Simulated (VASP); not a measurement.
# YS (I4mm) in VASP: notebook

YS is run at these levels: r2SCAN; tasks: single point.

Everything below comes from runs of VASP 6.6.1. Logs are shortened: lines on timing, memory, paths and dates and some standing lists are left out, and cuts for length are marked.

## 1. The cell of the first run

Symmetry: I4mm, No. 107, tetragonal system. Conventional cell: a = 3.880 Å, b = 3.880 Å, c = 5.487 Å, α = 90.00°, β = 90.00°, γ = 90.00°. Within 3.2 Å of Y (site symmetry 4mm) lie 6 S at 2.44 to 3.04 Å. Within 3.2 Å of S (site symmetry 4mm) lie 6 Y at 2.44 to 3.04 Å.

## 2. Single point, r2SCAN

Input file POSCAR:

```
YS
1.0
    0.0000000000      2.7436500000      2.7436500000
    2.7436500000      0.0000000000      2.7436500000
    2.7436500000      2.7436500000      0.0000000000
Y S
1 1
Direct
    0.5546716965      0.5546716965      0.4453283035
    0.0000000000      0.0000000000      0.0000000000
```

Input file INCAR.step1:

```
PREC     = Accurate       # precision mode
ENCUT    = 520            # plane-wave cutoff, eV
ISMEAR   = 0              # smearing method
SIGMA    = 0.15           # smearing width, eV
LREAL    = F              # projectors in reciprocal space
LASPH    = T              # aspherical terms in the spheres
NELM     = 80             # most SCF steps
NBANDS   = 16             # bands
GGA      = PE             # functional
ALGO     = Normal         # electronic algorithm
EDIFF    = 1E-4           # SCF threshold, eV
LWAVE    = T              # write WAVECAR
LCHARG   = F              # write CHGCAR
```

Input file INCAR.step2:

```
PREC     = Accurate       # precision mode
ENCUT    = 520            # plane-wave cutoff, eV
EDIFF    = 1E-6           # SCF threshold, eV
ISMEAR   = 0              # smearing method
SIGMA    = 0.15           # smearing width, eV
LREAL    = F              # projectors in reciprocal space
LASPH    = T              # aspherical terms in the spheres
NELM     = 80             # most SCF steps
ALGO     = Normal         # electronic algorithm
ISIF     = 2              # what is computed and relaxed
LWAVE    = F              # write WAVECAR
LCHARG   = F              # write CHGCAR
METAGGA  = R2SCAN         # meta-GGA
LMIXTAU  = T            
NBANDS   = 16             # bands
ISTART   = 1
```

Input file KPOINTS:

```
Automatic mesh
0
Gamma
  16 16 16
```

Potentials or basis: VASP PAW PBE potentials, release 64 (Y_sv, S).

Command:

```console
cat potpaw_PBE.64/Y_sv/POTCAR potpaw_PBE.64/S/POTCAR > POTCAR
cp INCAR.step1 INCAR
mpirun -np 1 vasp_std > vasp.out
cp INCAR.step2 INCAR
mpirun -np 1 vasp_std > vasp.out
```

OUTCAR:

```text
PREC = Accurate
   ENCUT = 520
   EDIFF = 1E-6
   ISMEAR = 0
   LREAL = F
   LASPH = T
   NELM = 80
   ISIF = 2
   METAGGA = R2SCAN
   ISTART = 1

 ion  position               nearest neighbor table
   1  0.555  0.555  0.445-   2 2.44   2 2.76   2 2.76   2 2.76   2 2.76   2 3.04
   2  0.000  0.000  0.000-   1 2.44   1 2.76   1 2.76   1 2.76   1 2.76   1 3.04

  LATTYP: Found a face centered cubic cell.
 ALAT       =     5.4873000000

  Lattice vectors:

 A1 = (   0.0000000000,   2.7436500000,   2.7436500000)
 A2 = (   2.7436500000,   0.0000000000,   2.7436500000)
 A3 = (   2.7436500000,   2.7436500000,   0.0000000000)

Analysis of symmetry for initial positions (statically):
=====================================================================
 Subroutine PRICEL returns:
 Original cell was already a primitive cell.

 Routine SETGRP: Setting up the symmetry group for a
 face centered cubic supercell.

 Subroutine GETGRP returns: Found  8 space group operations
 (whereof  8 operations were pure point group operations)
 out of a pool of 48 trial point group operations.

The static configuration has the point symmetry C_4v.

Analysis of symmetry for dynamics (positions and initial velocities):
=====================================================================
 Subroutine PRICEL returns:
 Original cell was already a primitive cell.

 Routine SETGRP: Setting up the symmetry group for a
 face centered cubic supercell.

 Subroutine GETGRP returns: Found  8 space group operations
 (whereof  8 operations were pure point group operations)
 out of a pool of 48 trial point group operations.

The dynamic configuration has the point symmetry C_4v.

 Subroutine INISYM returns: Found  8 space group operations
 (whereof  8 operations are pure point group operations),
 and found     1 'primitive' translations

----------------------------------------------------------------------------------------

                                     Primitive cell

  volume of cell :      41.3063

  direct lattice vectors                    reciprocal lattice vectors
     0.000000000  2.743650000  2.743650000    -0.182238988  0.182238988  0.182238988
     2.743650000  0.000000000  2.743650000     0.182238988 -0.182238988  0.182238988
     2.743650000  2.743650000  0.000000000     0.182238988  0.182238988 -0.182238988

  length of vectors
     3.880107040  3.880107040  3.880107040     0.315647187  0.315647187  0.315647187

  position of ions in fractional coordinates (direct lattice)
     0.554671697  0.554671697  0.445328303
     0.000000000  0.000000000  0.000000000

  ion indices of the primitive-cell ions
   primitive index   ion index
                 1           1
                 2           2

----------------------------------------------------------------------------------------

 KPOINTS: Automatic mesh

Automatic generation of k-mesh.
 Grid dimensions read from file:
 generate k-points for:   16   16   16

 Generating k-lattice:

  Cartesian coordinates                     Fractional coordinates (reciprocal lattice)
    -0.011389937  0.011389937  0.011389937     0.062500000  0.000000000  0.000000000
     0.011389937 -0.011389937  0.011389937     0.000000000  0.062500000  0.000000000
     0.011389937  0.011389937 -0.011389937     0.000000000  0.000000000  0.062500000

  Length of vectors
     0.019727949  0.019727949  0.019727949

  Shift w.r.t. Gamma in fractional coordinates (k-lattice)
     0.000000000  0.000000000  0.000000000

 Subroutine IBZKPT returns following result:
 ===========================================

 Found    349 irreducible k-points:

 Following reciprocal coordinates:
            Coordinates               Weight
  0.000000  0.000000  0.000000      1.000000
  0.062500  0.000000  0.000000      8.000000
  0.125000  0.000000  0.000000      8.000000
  0.187500  0.000000  0.000000      8.000000
  0.250000  0.000000  0.000000      8.000000
  0.312500  0.000000  0.000000      8.000000
[... 16 lines left out ...]
  0.000000  0.437500  0.062500     16.000000
  0.500000  0.062500  0.000000      8.000000
 [... further k-points ...]
   k-points           NKPTS =    349   k-points in BZ     NKDIM =    349   number of bands    NBANDS=     16
   number of dos      NEDOS =    301   number of ions     NIONS =      2
   total plane-waves  NPLWV =  27000
   dimension x,y,z NGX =    30 NGY =   30 NGZ =   30
   dimension x,y,z NGXF=    60 NGYF=   60 NGZF=   60
   ions per type =               1   1
   NGX,Y,Z   is equivalent  to a cutoff of  12.85, 12.85, 12.85 a.u.
   NGXF,Y,Z  is equivalent  to a cutoff of  25.71, 25.71, 25.71 a.u.
 SYSTEM =  unknown system
   PREC   = accura    normal or accurate (medium, high low for compatibility)
   ISTART =      1    job   : 0-new  1-cont  2-samecut
   ICHARG =      0    charge: 1-file 2-atom 10-const
   ISPIN  =      1    spin polarized calculation?
   LNONCOLLINEAR =      F non collinear calculations
[... 50 lines left out ...]

  energy without entropy =      -32.43963238  energy(sigma->0) =      -32.44467154

 E-fermi :   7.0589     XC(G=0): -11.0417

 val. band max:        7.0516123696   @ k =  -0.2500   0.0625   0.0000
 cond. band min:       7.0724521330   @ k =   0.0000  -0.1250   0.0625
 fundamental gap:      0.0208397634
 Fermi energy:         7.0589195099

 k-point     1 :       0.0000    0.0000    0.0000
  band No.  band energies     occupation
      1     -37.9053      2.00000
      2     -17.2957      2.00000
      3     -17.1831      2.00000
      4     -17.1831      2.00000
      5      -8.9563      2.00000
      6       2.8162      2.00000
[... 8 lines left out ...]
     15      13.8879      0.00000
     16      19.7458      0.00000

 k-point     2 :       0.0625    0.0000    0.0000
  band No.  band energies     occupation
      1     -37.9041      2.00000
      2     -17.3050      2.00000
      3     -17.1944      2.00000
      4     -17.1845      2.00000
      5      -8.9105      2.00000
      6       2.5303      2.00000
[... 8 lines left out ...]
     15      14.0747      0.00000
     16      19.3199      0.00000

 k-point     3 :       0.1250    0.0000    0.0000
  band No.  band energies     occupation
      1     -37.9006      2.00000
      2     -17.3390      2.00000
      3     -17.2183      2.00000
      4     -17.1884      2.00000
      5      -8.7795      2.00000
      6       2.0522      2.00000
[... 8 lines left out ...]
     15      14.5811      0.00000
     16      18.3934      0.00000

 k-point     4 :       0.1875    0.0000    0.0000
  band No.  band energies     occupation
      1     -37.8955      2.00000
      2     -17.4037      2.00000
      3     -17.2385      2.00000
      4     -17.1941      2.00000
      5      -8.5804      2.00000
      6       1.4792      2.00000
[... 8 lines left out ...]
     15      15.1908      0.00000
     16      17.4405      0.00000

 k-point     5 :       0.2500    0.0000    0.0000
  band No.  band energies     occupation
      1     -37.8894      2.00000
      2     -17.4872      2.00000
      3     -17.2520      2.00000
      4     -17.2009      2.00000
      5      -8.3397      2.00000
      6       0.8895      2.00000
[... 8 lines left out ...]
     15      15.4025      0.00000
     16      16.7022      0.00000

 k-point     6 :       0.3125    0.0000    0.0000
  band No.  band energies     occupation
      1     -37.8833      2.00000
      2     -17.5718      2.00000
      3     -17.2617      2.00000
      4     -17.2077      2.00000
      5      -8.0904      2.00000
      6       0.3496      2.00000
[... 8 lines left out ...]
     15      15.3441      0.00000
     16      15.7070      0.00000
[... 267 lines left out ...]
 k-point    21 :       0.0000    0.3750    0.0625
  band No.  band energies     occupation
      1     -37.8791      2.00000
      2     -17.6126      2.00000
      3     -17.2777      2.00000
      4     -17.2161      2.00000
      5      -7.9467      2.00000
      6       0.0651      2.00000
[... 8 lines left out ...]
     15      14.8713      0.00000
     16      15.2888      0.00000

 k-point    22 :       0.4375    0.0625    0.0000
  band No.  band energies     occupation
      1     -37.8750      2.00000
      2     -17.6758      2.00000
      3     -17.2740      2.00000
      4     -17.2231      2.00000
      5      -7.7704      2.00000
      6      -0.2396      2.00000
[... 8 lines left out ...]
     15      14.5658      0.00000
     16      14.7071      0.00000

 k-point    23 :       0.0000    0.4375    0.0625
  band No.  band energies     occupation
      1     -37.8751      2.00000
      2     -17.6681      2.00000
      3     -17.2805      2.00000
      4     -17.2221      2.00000
      5      -7.7754      2.00000
      6      -0.2486      2.00000
[... 8 lines left out ...]
     15      14.4260      0.00000
     16      14.7518      0.00000

 k-point    24 :       0.5000    0.0625    0.0000
  band No.  band energies     occupation
      1     -37.8731      2.00000
      2     -17.6982      2.00000
      3     -17.2825      2.00000
      4     -17.2223      2.00000
      5      -7.6873      2.00000
      6      -0.3953      2.00000
[... 8 lines left out ...]
     15      14.6342      0.00000
     16      14.6565      0.00000

 [... further k-points ...]
[... 5 lines left out ...]
  --------------------------------------------------------------------------------------
  -------------------------------------------------------------------------------------
  Total        0.4122330      0.4122330      4.1505875      0.0000000     -0.0000000      0.0000000
  in kB       15.9895849     15.9895849    160.9919030      0.0000000     -0.0000000      0.0000000
  external PRESSURE =      64.3236909 kB  Pullay stress =       0.0000000 kB

 VOLUME and BASIS-vectors are now :
 -----------------------------------------------------------------------------
  energy-cutoff  :      520.00
  volume of cell :       41.31
      direct lattice vectors                 reciprocal lattice vectors
     0.000000000  2.743650000  2.743650000    -0.182238988  0.182238988  0.182238988
     2.743650000  0.000000000  2.743650000     0.182238988 -0.182238988  0.182238988
     2.743650000  2.743650000  0.000000000     0.182238988  0.182238988 -0.182238988

 POSITION                                       TOTAL-FORCE (eV/Angst)
 -----------------------------------------------------------------------------------
      2.74365      2.74365      3.04365         0.000000      0.000000     -2.787304
      0.00000      0.00000      0.00000         0.000000      0.000000      2.787304
 -----------------------------------------------------------------------------------
    total drift:                               -0.000000     -0.000000     -0.000578

  FREE ENERGIE OF THE ION-ELECTRON SYSTEM (eV)
  ---------------------------------------------------
  free  energy   TOTEN  =       -32.4497107046 eV

  energy  without entropy=      -32.4396323815  energy(sigma->0) =      -32.44467154
```

Run time: 11 min. Hardware: 1 thread of Intel Xeon Platinum 8488C (Sapphire Rapids), shared host; peak memory 0.38 GiB.

What came out:

| Property | Result |
| --- | --- |
| Free energy | -32.4497 eV |
| Pressure | 6.4 GPa |
| Largest force | 2.787 eV/Å |
| Band gap on the k mesh | zero (an odd number of electrons rules out a gap without spin polarisation) |

Forces in eV/Å, atoms in the order of the input:
```
Y    0.000  0.000 -2.787
S    0.000  0.000  2.787
```

Caveat: the cell differs from its parent crystal (all Y atoms moved -0.300 Å, as atom 1 towards its neighbour atom 2 (S) at 2.744 Å); the stress differs along the axes, from 2 to 16 GPa; the PAW data sets were made with another functional, which shifts forces and pressure a little; an odd number of electrons without spin polarisation forces a metal; a magnetic or distorted state may lie lower.

## 3. Single point, r2SCAN

Edit POSCAR of step 2 so:

```diff
@@ -8,3 +8,3 @@
 Direct
-    0.5546716965      0.5546716965      0.4453283035
+    0.4589962277      0.4589962277      0.5410037723
     0.0000000000      0.0000000000      0.0000000000
```

Input file INCAR.step1:

```
PREC = Accurate
ENCUT = 520
ISMEAR = 0
SIGMA = 0.15
LREAL = False
LASPH = True
NELM = 100
NBANDS = 16
GGA = PE
ALGO = Normal
EDIFF = 1E-4
LWAVE = True
LCHARG = False
```

Input file INCAR.step2:

```
PREC = Accurate
ENCUT = 520
EDIFF = 1E-6
ISMEAR = 0
SIGMA = 0.15
LREAL = False
LASPH = True
NELM = 100
ALGO = Normal
ISIF = 2
LWAVE = False
LCHARG = False
METAGGA = R2SCAN
LMIXTAU = True
NBANDS = 16
ISTART = 1
```

Input file KPOINTS:

```
regular mesh
0
Gamma
  16 16 16
```

Potentials or basis: VASP PAW PBE potentials, release 64 (Y_sv, S).

Command:

```console
cat potpaw_PBE.64/Y_sv/POTCAR potpaw_PBE.64/S/POTCAR > POTCAR
cp INCAR.step1 INCAR
mpirun -np 1 vasp_std > vasp.out
cp INCAR.step2 INCAR
mpirun -np 1 vasp_std > vasp.out
```

Wall time 11 min (1 thread of Intel Xeon Platinum 8488C (Sapphire Rapids), shared host); peak memory 0.38 GiB.

Results (log left out):

```yaml
Free_energy: -32.6261 eV
Pressure: 4.5 GPa
Largest_force: 1.946 eV/Å
Band_gap_on_the_k_mesh: zero (an odd number of electrons rules out a gap without spin polarisation)
```

Forces in eV/Å, atoms in the order of the input:
```
Y    0.000  0.000  1.946
S    0.000  0.000 -1.946
```

Stress tensor (GPa, compression positive):
```
1.78 0.00 0.00
0.00 1.78 0.00
0.00 0.00 9.89
```

Levels at points of the mesh, in eV from the Fermi level:
```tsv
k point	band 6	band 7	band 8	band 9	band 10	band 11	band 12	band 13
(0.00, 0.00, 0.00)	-4.14	-4.11	-4.11	-0.10	0.10	0.10	0.77	1.13
(0.50, 0.00, 0.00)	-7.57	-5.73	-5.70	1.89	2.71	2.89	3.05	5.38
(0.50, 0.50, 0.00)	-5.97	-4.63	-4.63	-2.37	2.09	3.30	3.91	3.91
(0.00, 0.50, 0.50)	-6.07	-4.99	-4.65	-1.95	2.10	3.47	3.95	3.97
```

Caveat: the cell differs from its parent crystal (all Y atoms moved +0.225 Å, as atom 1 towards its neighbour atom 2 (S) at 2.744 Å); the stress differs along the axes, from 2 to 10 GPa; the PAW data sets were made with another functional, which shifts forces and pressure a little; an odd number of electrons without spin polarisation forces a metal; a magnetic or distorted state may lie lower.

## 4. Single point, r2SCAN

Edit POSCAR of step 3 so:

```diff
@@ -8,3 +8,3 @@
 Direct
-    0.4589962277      0.4589962277      0.5410037723
+    0.5273358482      0.5273358482      0.4726641518
     0.0000000000      0.0000000000      0.0000000000
```

Input file INCAR.step1:

```
  ALGO = Normal
  EDIFF = 1E-4
  ENCUT = 520
  GGA = PE
  ISMEAR = 0
  LASPH = True
  LCHARG = False
  LREAL = False
  LWAVE = True
  NBANDS = 16
  NELM = 100
  PREC = Accurate
  SIGMA = 0.15
```

Input file INCAR.step2:

```
  ALGO = Normal
  EDIFF = 1E-7
  ENCUT = 520
  ISIF = 2
  ISMEAR = 0
  ISTART = 1
  LASPH = True
  LCHARG = True
  LELF = True
  LMIXTAU = True
  LREAL = False
  LVHAR = True
  LWAVE = False
  METAGGA = R2SCAN
  NBANDS = 16
  NELM = 100
  PREC = Accurate
  SIGMA = 0.15
```

Input file KPOINTS:

```
k-points
0
Gamma
  16 16 16
```

Command:

```console
cat potpaw_PBE.64/Y_sv/POTCAR potpaw_PBE.64/S/POTCAR > POTCAR
cp INCAR.step1 INCAR
mpirun -np 1 vasp_std > vasp.out
cp INCAR.step2 INCAR
mpirun -np 1 vasp_std > vasp.out
```

Wall time 11 min (1 thread of Intel Xeon Platinum 8488C (Sapphire Rapids), shared host); peak memory 0.38 GiB.

Results (log left out):

| Quantity | Value |
| --- | --- |
| Free energy | -32.7447 eV |
| Pressure | 3.2 GPa |
| Largest force | 1.233 eV/Å |
| Band gap on the k mesh | zero (an odd number of electrons rules out a gap without spin polarisation) |

Forces on the atoms (eV/Å):
```
Y    0.000  0.000 -1.233
S    0.000  0.000  1.233
```

Stress tensor (GPa, compression positive):
```
1.96 0.00 0.00
0.00 1.96 0.00
0.00 0.00 5.55
```

Levels at points of the mesh, in eV from the Fermi level:
```tsv
k point	band 6	band 7	band 8	band 9	band 10	band 11	band 12	band 13
(0.00, 0.00, 0.00)	-4.04	-4.02	-4.02	-0.16	-0.06	-0.06	0.72	0.89
(0.50, 0.00, 0.00)	-7.60	-5.76	-5.75	2.01	2.77	2.89	2.96	5.65
(0.50, 0.50, 0.00)	-6.04	-4.65	-4.65	-2.39	2.01	3.48	3.91	3.91
(0.00, 0.50, 0.50)	-6.08	-4.82	-4.66	-2.19	2.02	3.51	3.93	3.94
```

Caveat: the cell differs from its parent crystal (all Y atoms moved -0.150 Å, as atom 1 towards its neighbour atom 2 (S) at 2.744 Å); the cell stands under pressure; the PAW data sets were made with another functional, which shifts forces and pressure a little; an odd number of electrons without spin polarisation forces a metal; a magnetic or distorted state may lie lower.

## 5. Summary

```csv
cell,gap on the mesh (eV),pressure (GPa),largest force (eV/Å)
"as given, atomic positions A",none,6.4,2.79
"as given, atomic positions B",none,4.5,1.95
"as given, atomic positions C",none,3.2,1.23
```

Alike in all rows: task single point; level r2SCAN; potentials or basis VASP PAW PBE potentials, release 64 (Y_sv, S); no spin polarisation; k mesh 16 × 16 × 16; cutoff (eV) 520; smearing gaussian 0.15 eV.

Caveats: the PAW data sets were made with another functional, which shifts forces and pressure a little; an odd number of electrons without spin polarisation forces a metal; a magnetic or distorted state may lie lower; the stress differs along the axes, from 2 to 16 GPa (at least some runs); the stress differs along the axes, from 2 to 10 GPa (at least some runs); the cell stands under pressure (at least some runs).

Absolute energies hang on the potentials; compare differences alone.

The gap in the log of VASP goes by the Fermi energy; the results here count the filled bands.